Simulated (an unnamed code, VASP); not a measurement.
**CaSe: VASP beside the unnamed code**

One calculation is typed for both programs; each brings its own data sets. How far apart do they land? The cell is taken from a series of runs on this material, whose earlier steps may have relaxed, scaled, displaced or heated it; both programs get it as it stands.

Program: the unnamed code. Level of theory: plane waves, with VASP 6.6.1 beside it; LDA. Results are calculated unless marked as measured.

**1. Set-up**

The structure is cubic, space group Fm-3m (No. 225). Conventional cell: a = 5.791 Å, b = 5.791 Å, c = 5.791 Å, α = 90.00°, β = 90.00°, γ = 90.00°. Nearest to Ca lie 6 Se at 2.90 Å. Nearest to Se lie 6 Ca at 2.90 Å. Farther neighbours and most contacts between anions are not listed.

**2. VASP: relaxation of cell and atoms, LDA**

The relaxed volume is the usual yardstick between codes: in a stiff, nearly cubic crystal its relative difference is about their pressure difference at one cell divided by the bulk modulus.

Lines of VASP's logs that name or quote its potential files are left out.

File INCAR:

```
SYSTEM = CaSe
PREC = Accurate
ENCUT = 500
EDIFF = 1E-07
NELM = 120
ISMEAR = 0
SIGMA = 0.01
LREAL = .FALSE.
ALGO = Normal
GGA = CA
NBANDS = 14
LORBIT = 11
LWAVE = .FALSE.
LCHARG = .FALSE.
ISIF = 3
IBRION = 2
NSW = 80
EDIFFG = -0.005
LASPH = .TRUE.
GGA_COMPAT = .FALSE.
NELMIN = 4
EFERMI = MIDGAP
```

File POSCAR:

```
CaSe
1.0
    0.0000000000      2.8956490000      2.8956490000
    2.8956490000      0.0000000000      2.8956490000
    2.8956490000      2.8956490000      0.0000000000
Ca Se
1 1
Direct
    0.0000000000      0.0000000000      0.0000000000
    0.5000000000      0.5000000000      0.5000000000
```

File KPOINTS:

```
Automatic mesh
0
Gamma
8 8 8
0 0 0
```

PAW data sets: Ca_sv and Se (LDA family, release 64).

Started as:

```bash
$ mpirun -np 1 vasp_std
```

Numbers of over 12 decimals in the logs are rounded to 6 here.

The log of the run:

```text
[banner, memory and clock lines left out]
running    1 mpi-ranks, on    1 nodes
 distrk:  each k-point on    1 cores,    1 groups
 distr:  one band on    1 cores,    1 groups

 POSCAR found type information on POSCAR CaSe
 POSCAR found :  2 types and       2 ions
 LDA part: xc-table for (Slater(with rela. corr.)+CA(PZ))
 , standard interpolation
 POSCAR, INCAR and KPOINTS ok, starting setup
 FFT: planning ... GRIDC
 FFT: planning ... GRID_SOFT
 FFT: planning ... GRID
 WAVECAR not read
 entering main loop
       N       E                     dE             d eps       ncg     rms          rms(c)
DAV:   1     0.108904892835E+03    0.10890E+03   -0.74899E+03   812   0.104E+03
DAV:   2    -0.605358621935E+01   -0.11496E+03   -0.10932E+03  1010   0.259E+02
DAV:   3    -0.105758085123E+02   -0.45222E+01   -0.44826E+01  1082   0.491E+01
DAV:   4    -0.107749579394E+02   -0.19915E+00   -0.19908E+00  1166   0.908E+00
DAV:   5    -0.107764161165E+02   -0.14582E-02   -0.14581E-02  1032   0.847E-01    0.441E+00
DAV:   6    -0.106158722584E+02    0.16054E+00   -0.21005E-01   944   0.243E+00    0.261E+00
DAV:   7    -0.105852122702E+02    0.30660E-01   -0.88563E-02  1094   0.201E+00    0.767E-01
DAV:   8    -0.105834971705E+02    0.17151E-02   -0.76526E-03   998   0.760E-01    0.856E-02
DAV:   9    -0.105834523563E+02    0.44814E-04   -0.48305E-04  1054   0.237E-01    0.448E-02
DAV:  10    -0.105834644645E+02   -0.12108E-04   -0.78791E-05  1044   0.558E-02    0.166E-02
DAV:  11    -0.105834662618E+02   -0.17973E-05   -0.10838E-05   974   0.351E-02    0.462E-03
DAV:  12    -0.105834662483E+02    0.13492E-07   -0.38386E-07  1028   0.639E-03
   1 F= -.10583466E+02 E0= -.10583466E+02  d E =-.105835E+02
 curvature:   0.00 expect dE= 0.000E+00 dE for cont linesearch  0.000E+00
 trial: gam= 0.00000 g(F)=  0.378E-62 g(S)=  0.509E-03 ort = 0.000E+00 (trialstep = 0.100E+01)
 search vector abs. value=  0.509E-03
 bond charge predicted
       N       E                     dE             d eps       ncg     rms          rms(c)
DAV:   1    -0.105868857916E+02   -0.34195E-02   -0.86060E-02  1010   0.283E+00    0.332E-01
DAV:   2    -0.105843865715E+02    0.24992E-02   -0.64851E-03   992   0.739E-01    0.169E-01
DAV:   3    -0.105836241383E+02    0.76243E-03   -0.40693E-03  1396   0.507E-01    0.641E-02
DAV:   4    -0.105836268483E+02   -0.27100E-05   -0.10225E-04   920   0.112E-01    0.342E-02
DAV:   5    -0.105836561525E+02   -0.29304E-04   -0.39446E-05  1364   0.485E-02    0.286E-03
DAV:   6    -0.105836558904E+02    0.26214E-06   -0.15909E-06   988   0.137E-02    0.163E-03
DAV:   7    -0.105836558542E+02    0.36227E-07   -0.11226E-07   810   0.289E-03
   2 F= -.10583656E+02 E0= -.10583656E+02  d E =-.189606E-03
 trial-energy change:   -0.000190  1 .order   -0.000188   -0.000509    0.000133
 step:   0.7956(harm=  0.7932)  dis= 0.00000  next Energy=   -10.583669 (dE=-0.203E-03)
 bond charge predicted
       N       E                     dE             d eps       ncg     rms          rms(c)
DAV:   1    -0.105838039283E+02   -0.14804E-03   -0.35762E-03  1004   0.575E-01    0.678E-02
DAV:   2    -0.105836994303E+02    0.10450E-03   -0.26781E-04   980   0.151E-01    0.343E-02
DAV:   3    -0.105836680561E+02    0.31374E-04   -0.16647E-04  1378   0.102E-01    0.129E-02
DAV:   4    -0.105836682422E+02   -0.18617E-06   -0.40763E-06   932   0.223E-02    0.697E-03
DAV:   5    -0.105836694673E+02   -0.12250E-05   -0.16996E-06  1342   0.977E-03    0.576E-04
DAV:   6    -0.105836694561E+02    0.11210E-07   -0.62926E-08   624   0.283E-03
   3 F= -.10583669E+02 E0= -.10583669E+02  d E =-.203208E-03
 curvature:  -0.40 expect dE=-0.136E-08 dE for cont linesearch -0.136E-08
 trial: gam= 0.00000 g(F)=  0.101E-60 g(S)=  0.343E-08 ort =-0.132E-05 (trialstep = 0.959E+00)
 search vector abs. value=  0.353E-08
 reached required accuracy - stopping structural energy minimisation
```

OUTCAR, selected parts (step 2):

```text
ion  position               nearest neighbor table
   1  0.000  0.000  0.000-   2 2.90   2 2.90   2 2.90   2 2.90   2 2.90   2 2.90
   2  0.500  0.500  0.500-   1 2.90   1 2.90   1 2.90   1 2.90   1 2.90   1 2.90

  LATTYP: Found a face centered cubic cell.
 ALAT       =     5.7912980000

 Subroutine GETGRP returns: Found 48 space group operations
 (whereof 48 operations were pure point group operations)

The static configuration has the point symmetry O_h .

 Found     29 irreducible k-points:

   k-points           NKPTS =     29   k-points in BZ     NKDIM =     29   number of bands    NBANDS=     14

   dimension x,y,z NGX =    30 NGY =   30 NGZ =   30
   dimension x,y,z NGXF=    60 NGYF=   60 NGZF=   60

   ENCUT  =  500.0 eV  36.75 Ry    6.06 a.u.   7.47  7.47  7.47*2*pi/ulx,y,z

   NELECT =      16.0000    total number of electrons

 k-points in reciprocal lattice and weights: Automatic mesh
   0.00000000  0.00000000  0.00000000       0.002
   0.12500000  0.00000000  0.00000000       0.016
   0.25000000  0.00000000  0.00000000       0.016
   0.37500000  0.00000000  0.00000000       0.016
   0.50000000  0.00000000  0.00000000       0.008
   0.12500000  0.12500000  0.00000000       0.012
   0.25000000  0.12500000  0.00000000       0.047
   0.37500000  0.12500000  0.00000000       0.047
   0.50000000  0.12500000  0.00000000       0.047
[...]
-0.37500000  0.50000000  0.12500000       0.023
  -0.25000000  0.50000000  0.25000000       0.012

 average (electrostatic) potential at core
       1 -45.2829       2 -59.9952

 E-fermi :   3.6345

 k-point     1 :       0.0000    0.0000    0.0000
  band No.  band energies     occupation
    ...
      4     -17.6344      2.00000
      5      -9.2709      2.00000
      6       2.7797      2.00000
      7       2.7797      2.00000
      8       2.7797      2.00000
      9       6.2117      0.00000
     10       6.2921      0.00000
     11       6.2921      0.00000
     12       6.2921      0.00000
     13       6.9626      0.00000
    ...

 k-point     2 :       0.1250    0.0000    0.0000
  band No.  band energies     occupation
    ...
      4     -17.6359      2.00000
      5      -9.1611      2.00000
      6       1.9376      2.00000
      7       2.4972      2.00000
      8       2.4972      2.00000
      9       6.2656      0.00000
     10       6.5243      0.00000
     11       6.5243      0.00000
     12       7.1898      0.00000
     13       7.4218      0.00000
    ...

 k-point     3 :       0.2500    0.0000    0.0000
  band No.  band energies     occupation
    ...
      4     -17.6395      2.00000
      5      -8.8817      2.00000
      6       0.5966      2.00000
      7       1.9711      2.00000
      8       1.9711      2.00000
      9       6.3763      0.00000
     10       7.0865      0.00000
     11       7.0865      0.00000
     12       8.5241      0.00000
     13       8.5241      0.00000
    ...

  Total       -0.0002177     -0.0002177     -0.0002177      0.0000000     -0.0000000      0.0000000
  in kB       -0.0071492     -0.0071492     -0.0071492      0.0000000     -0.0000000      0.0000000
  external PRESSURE =      -0.0071492 kB  Pullay stress =       0.0000000 kB

  energy-cutoff  :      500.00
  volume of cell :       48.79
      direct lattice vectors                 reciprocal lattice vectors
    -0.000000000  2.900308236  2.900308236    -0.172395469  0.172395469  0.172395469
     2.900308236  0.000000000  2.900308236     0.172395469 -0.172395469  0.172395469
     2.900308236  2.900308236  0.000000000     0.172395469  0.172395469 -0.172395469

 POSITION                                       TOTAL-FORCE (eV/Angst)
 -----------------------------------------------------------------------------------
      0.00000      0.00000      0.00000         0.000000     -0.000000     -0.000000
      2.90031      2.90031      2.90031        -0.000000      0.000000      0.000000
 -----------------------------------------------------------------------------------
    total drift:                               -0.000000      0.000000      0.000000

  FREE ENERGIE OF THE ION-ELECTRON SYSTEM (eV)
  ---------------------------------------------------
  free  energy   TOTEN  =       -10.5836694561 eV

  energy  without entropy=      -10.5836694561  energy(sigma->0) =      -10.58366946

 reached required accuracy - stopping structural energy minimisation

 total charge
# of ion       s       p       d       tot
------------------------------------------
    1        2.037   5.850   0.275   8.162
    2        1.436   2.505   0.006   3.947
--------------------------------------------------
tot          3.473   8.355   0.281  12.109

[... 3 further parts left out ...]
```

**3. The unnamed code: relaxation of cell and atoms, LDA**

The unnamed code runs on its default PAW (the set named soft_2) files.

The same cell, functional (in two slightly different forms) and mesh now go to the unnamed code, which takes its cutoff from its data sets.

File input.yaml:

```yaml
crystal:
  lattice:
    - [0.0, 2.8956489102, 2.8956489102]
    - [2.8956489102, 0.0, 2.8956489102]
    - [2.8956489102, 2.8956489102, 0.0]
  atoms:
    - { symbol: Ca, position: [0.0, 0.0, 0.0] }
    - { symbol: Se, position: [0.5, 0.5, 0.5] }
kpoints:
  mp_grid: { grid: [8, 8, 8] }
hamiltonian:
  xc: lda
scf:
  occupations: { method: fixed }
output:
  forces: true
  stress: true
  eigenvalues: true
  write_density: true
  write_potential: true
  elf: true
  volumetric_format: npy
relax:
  adjacent_minimum: "off"
  f_tol: 0.001
  max_steps: 60
  cell: { stress_tol: 0.01 }
```

Started as:

```bash
$ dft run input.yaml --threads 4 --pin off --max-ram 16384MiB --backend cpu --events-out ev --progress --plain --runs-dir out
```

The log of the run:

```text
Engine: dft, x86_64-unknown-linux-gnu
Pseudopotentials: kind: paw
Pseudopotential: Ca, paw, valence charge 10, recommended cutoff 420 eV (normal), Ca.paw
Pseudopotential: Se, paw, valence charge 16, recommended cutoff 420 eV (normal), Se.paw
Functional definition: SPW92
  exchange = slater_x
  correlation = pw_c
Crystal: 2 atoms, lattice volume = 48.559 Å³
Basis set: ecut = 420 eV, 941 PW (Γ)
Bands: 17, of which v1, the nominal top of the filled ones, is band 13 counted from 1 (12 counted from 0)
Symmetry: 48 space group operations
Space group: Fm-3m (ITA 225), of the structure as read, at distance tolerance 3.6e-5 Å
k-points: 29 of 512
Non-local potential: Ca, projectors of the file, l = 0: 3, l = 1: 2, l = 2: 2
Non-local potential: Se, projectors of the file, l = 0: 2, l = 1: 2, l = 2: 3, l = 3: 1
PAW form: soft (Blöchl's): semilocal exchange-correlation on the pseudo side does not see the compensation charge
PAW frozen core: Ca, regenerated for the run's functional, and the local potential with it (the file was generated under x = pbe(κ = 0.804, μ = 0.219515), c = pbe(β = 0.066725))
PAW frozen core: Se, regenerated for the run's functional, and the local potential with it (the file was generated under x = pbe(κ = 0.804, μ = 0.219515), c = pbe(β = 0.066725))
PAW one-centre angular grid: Ca, 110 points (default); XC on 64 Gauss nodes
PAW one-centre angular grid: Se, 590 points (default); XC on 64 Gauss nodes
Initial density: superposition of atomic densities (neutral atoms: chi_scale 0, normalization atom), corrected by the library's trained network
Initial wavefunctions: pseudopotential atomic-orbital guess
Functional: x = slater, c = lda
SCF iter   1: F=—  HF=-7160.093317 eV  |F-HF|=—  |Δ(HF+E_count)|=         —  Δρ=4.88e-3  dr2=5.57e-3  ethr=1.77e-3  ⟨swp⟩=4.2  Hψ=2370  notcnv=0  defer=18
preconditioner: auto → none  [insulator: Δε(μ)=1.705 eV  Ē_g=9.059 eV  n_scr=14 (ndim 8)  ℏωp=15.1 eV  f_vac=0.000  ε∞_Penn≈3.8]
SCF iter   2: F=—  HF=-7160.091995 eV  |F-HF|=—  |Δ(HF+E_count)|=   1.32e-3  Δρ=2.30e-3  dr2=1.24e-3  ethr=2.14e-5  ⟨swp⟩=2.8  Hψ=988  notcnv=0  defer=52
SCF iter   3: F=—  HF=-7160.091964 eV  |F-HF|=—  |Δ(HF+E_count)|=   3.08e-5  Δρ=7.11e-4  dr2=2.90e-4  ethr=4.78e-6  ⟨swp⟩=2.2  Hψ=662  notcnv=0  defer=53
SCF iter   4: F=—  HF=-7160.091856 eV  |F-HF|=—  |Δ(HF+E_count)|=   1.08e-4  Δρ=1.44e-4  dr2=3.51e-6  ethr=1.12e-6  ⟨swp⟩=2.9  Hψ=894  notcnv=0  defer=53
SCF iter   5: F=—  HF=-7160.091855 eV  |F-HF|=—  |Δ(HF+E_count)|=   1.60e-6  Δρ=1.40e-5  dr2=3.23e-8  ethr=1.35e-8  ⟨swp⟩=2.0  Hψ=652  notcnv=0  defer=1
SCF iter   6: F=-7160.091855 eV  HF=-7160.091855 eV  |F-HF|=1.72e-9  |Δ(HF+E_count)|=   1.73e-9  Δρ=3.52e-6  dr2=3.52e-9  ethr=1.24e-10  ⟨swp⟩=7.4  Hψ=3552  notcnv=0
SCF 1 converged in 6 iterations: F = -7160.091855 eV  dr2 = 3.52e-9
  greatest PAW one-centre occupation: 1.000 electrons in one spin orbital (limit 2), on the Se atom at site 1 (counted from 0), in its partial waves of l = 2
relax step   1: F+E_penalty+E_count = -7160.09185451 eV  Δ(F+E_penalty+E_count) = +0.000e0 eV  max|allowed force component| = 4.930e-31 eV/Å  Δτ_max = 0.0000 Å  P = -0.007 GPa  Ω = 48.559 Å³  (6 SCF iters, dr2 threshold 1.00e-7 eV, accepted)
Initial density: handed on by an earlier stage of this run
Initial wavefunctions: pseudopotential atomic-orbital guess (no wavefunctions were taken with the density)
iter 1 solved again at ethr=3.54e-7 eV; its pass at ethr=3.10e-3 eV (dr2=9.21e-5 eV) is discarded
SCF iter   1: F=—  HF=-7160.091852 eV  |F-HF|=—  |Δ(HF+E_count)|=         —  Δρ=3.90e-6  dr2=4.64e-9  ethr=3.54e-7  ⟨swp⟩=2.3  Hψ=3496  notcnv=0  defer=45
eigensolver tolerance schedule: the retry pair's looser diagonalisation over-reported the residual by 19850.73 of it (diagonalisation noise at an unbounded share of the residual, at the tolerance the schedule requests for it); recorded, not acted on — ethr = c·dr2/N_el stays at c = 1.0e-1
preconditioner: auto → none  [insulator: Δε(μ)=1.715 eV  Ē_g=9.054 eV  n_scr=14 (ndim 8)  ℏωp=15.1 eV  f_vac=0.000  ε∞_Penn≈3.8]
SCF iter   2: F=—  HF=-7160.091855 eV  |F-HF|=—  |Δ(HF+E_count)|=   2.77e-6  Δρ=1.57e-6  dr2=8.00e-10  ethr=1.79e-11  ⟨swp⟩=3.1  Hψ=1006  notcnv=0  defer=5
SCF iter   3: F=—  HF=-7160.091855 eV  |F-HF|=—  |Δ(HF+E_count)|=  1.20e-10  Δρ=8.65e-7  dr2=1.04e-10  ethr=3.08e-12  ⟨swp⟩=2.1  Hψ=615  notcnv=0  defer=5
SCF iter   4: F=—  HF=-7160.091855 eV  |F-HF|=—  |Δ(HF+E_count)|=  6.28e-11  Δρ=1.76e-7  dr2=5.97e-12  ethr=3.98e-13 (applied; sched 1.00e-12)  ⟨swp⟩=2.8  Hψ=838  notcnv=0  defer=5
SCF iter   5: F=—  HF=-7160.091855 eV  |F-HF|=—  |Δ(HF+E_count)|=  9.09e-13  Δρ=4.59e-8  dr2=1.04e-12  ethr=1.00e-12  ⟨swp⟩=6.3  Hψ=2626  notcnv=0
SCF iter   6: F=-7160.091855 eV  HF=-7160.091855 eV  |F-HF|=1.82e-12  |Δ(HF+E_count)|=  1.82e-12  Δρ=6.49e-9  dr2=2.25e-14  ethr=1.00e-12  ⟨swp⟩=4.0  Hψ=1669  notcnv=0
SCF 2 converged in 6 iterations: F = -7160.091855 eV  dr2 = 2.25e-14
relax step   2: F+E_penalty+E_count = -7160.09185451 eV  Δ(F+E_penalty+E_count) = -1.358e-9 eV  max|allowed force component| = 1.302e-30 eV/Å  Δτ_max = 0.0000 Å  P = -0.007 GPa  Ω = 48.559 Å³  stress off target by 6.78e-3 GPa  SCF on the basis re-selected at this cell (its energy is not comparable with the rows above)  (6 SCF iters)
basis re-selected at this cell: Δ(F+E_penalty+E_count) = -1.358e-9 eV, ΔP = -0.000 GPa vs the last step (what re-selecting the basis moved, of the pressure what is left beyond the Pulay correction that the steps carried, after the strain that the cell walked since its last selection, with what the two solves' SCF thresholds leave and, on support functions, any second-order correction that the steps lacked; it is no m [...]
SCF converged after 6 iterations
Free energy (F): -7160.091855 eV
Harris-Foulkes:  -7160.091855 eV  (|F-HF|=1.82e-12)
Internal energy: -7160.091855 eV  (E = F + TS)
E sigma→0 (E₀):  -7160.091855 eV
Fermi energy:    7.567050 eV
--- Per-component energies (eV) ---
  E_band       = -499.551498
  E_kinetic    = 400.142810
  E_local      = -3132.368662  (includes V_loc(G=0)·N_el)
  E_nonlocal   = -523.292985
  E_hartree    = 1439.249497
  E_xc         = -241.110368
  E_vxc        = -271.503322  (∫ρ·V_xc dr)
  E_paw        = -2642.497763  (= ΣΔE_a)
  E_vpaw       = 148.972294  (= ΣTr[D̂ρ^β])
  E_aug_tail   = -0.000622  (compensation charges beyond the density's cutoff)
  E_ewald      = -2462.714289
  E_core_change = 2.500528  (= ΣΔE_core)
  E_smearing   = -0.000000  (= −TS)
  E_closure    = -0.000000  (closes the sum)
  Σ components = -7160.091855   (vs F -7160.091855, Δ=0.00e0)
--- Forces (eV/Å), atoms counted from 1 ---
  atom   1  Ca    -0.00000000     0.00000000    -0.00000000
  atom   2  Se    -0.00000000    -0.00000000     0.00000000
  max |Σ_I F_I| component: 3.75e-30 eV/Å
--- Stress (GPa, compression-positive) ---
       -0.006785      -0.000000       0.000000
       -0.000000      -0.006785      -0.000000
        0.000000      -0.000000      -0.006785
  P = ⅓ Tr σ = -0.0068 GPa (-0.068 kbar)
--- Band table (eV; the first three rows and the last of 29) ---
  k-point 0: bands = [... 9 lower, -4.5289, 7.5671, 7.5671, 7.5671, 11.0083, 11.0904, 11.0904, 11.0904]
  k-point 1: bands = [... 9 lower, -4.4191, 6.7222, 7.2846, 7.2846, 11.0628, 11.3229, 11.3229, 11.9909]
  k-point 2: bands = [... 9 lower, -4.1400, 5.3779, 6.7584, 6.7584, 11.1725, 11.8860, 11.8860, 13.3284]
  k-point 28: bands = [... 9 lower, -3.7646, 5.4153, 5.4153, 5.7160, 11.8761, 11.8761, 12.8477, 13.4152]
--- Relaxed structure (1 steps of the walk, 1 accepted, 1 SCFs on fresh bases) ---
  F+E_penalty+E_count = -7160.09185451 eV   max|allowed force component| = 1.302e-30 eV/Å   (the final SCF, on the basis selected at the relaxed cell)
  cell:  # Å, volume = 48.5588 Å³
    - [0.0, 2.8956489102, 2.8956489102]
    - [2.8956489102, 0.0, 2.8956489102]
    - [2.8956489102, 2.8956489102, 0.0]
  atoms:
    - { symbol: Ca, position: [0.0, 0.0, 0.0] }
    - { symbol: Se, position: [0.5, 0.5, 0.5] }
```

It took 0.87 s on 4 threads of Intel Xeon Platinum 8375C at 2.90GHz (Ice Lake), shared host; peak memory 0.39 GiB.

**4. Differences**

Known differences besides the potentials themselves: the two LDA forms differ slightly; fixed occupations in the unnamed code, narrow Gaussian smearing in VASP; the data sets hold 26 valence electrons in the unnamed code (on its default PAW (the set named soft_2) files) and 16 in VASP; the cutoff is 420 eV in the unnamed code and 500 eV in VASP; VASP's log shows a relativistic correction to its local exchange, the unnamed code's none; the unnamed code adds a Pulay correction to the stress that steers its cell, VASP none. Total energies have different zeros and are not compared.

Compared:

```
                                         quantity  unnamed  VASP  difference
                                      volume (Å³)   48.56  48.79     -0.48 %
edge a after relaxation, in the typed setting (Å)   4.095  4.102     -0.16 %
```

**5. Outcome**

| Quantity | Value |
| --- | --- |
| difference in volume (relaxation of cell and atoms, LDA) | -0.48 % |

**Reading.** The difference in volume is -0.48 % (relaxation of cell and atoms, LDA), within the 1.2 % picked in this series as the mark of a large difference, as far as the stopping tolerances let one tell. The data sets hold unlike numbers of valence electrons (26 in the unnamed code and 16 in VASP), so part of the differences may come from the potentials. 2 further pairs of this series are not shown here. Such differences can come from data sets, numerical settings and the points named under the comparisons, not from the functional's error against experiment.

[Lines on the potential files, build, host, timing and source positions are cut from VASP's logs without a mark.]

[Logs are printed without paths, hosts, clocks, repeated set-up lines and the standing remarks that a program may print on its own settings, such as how far it seeks lower states.]

[Hosts, paths, dates, database ids (printed as entryN), source tags and the programs' standing remarks are cut or masked in the printed files.]

[VASP runs that did not converge can be left out without a line of their own.]
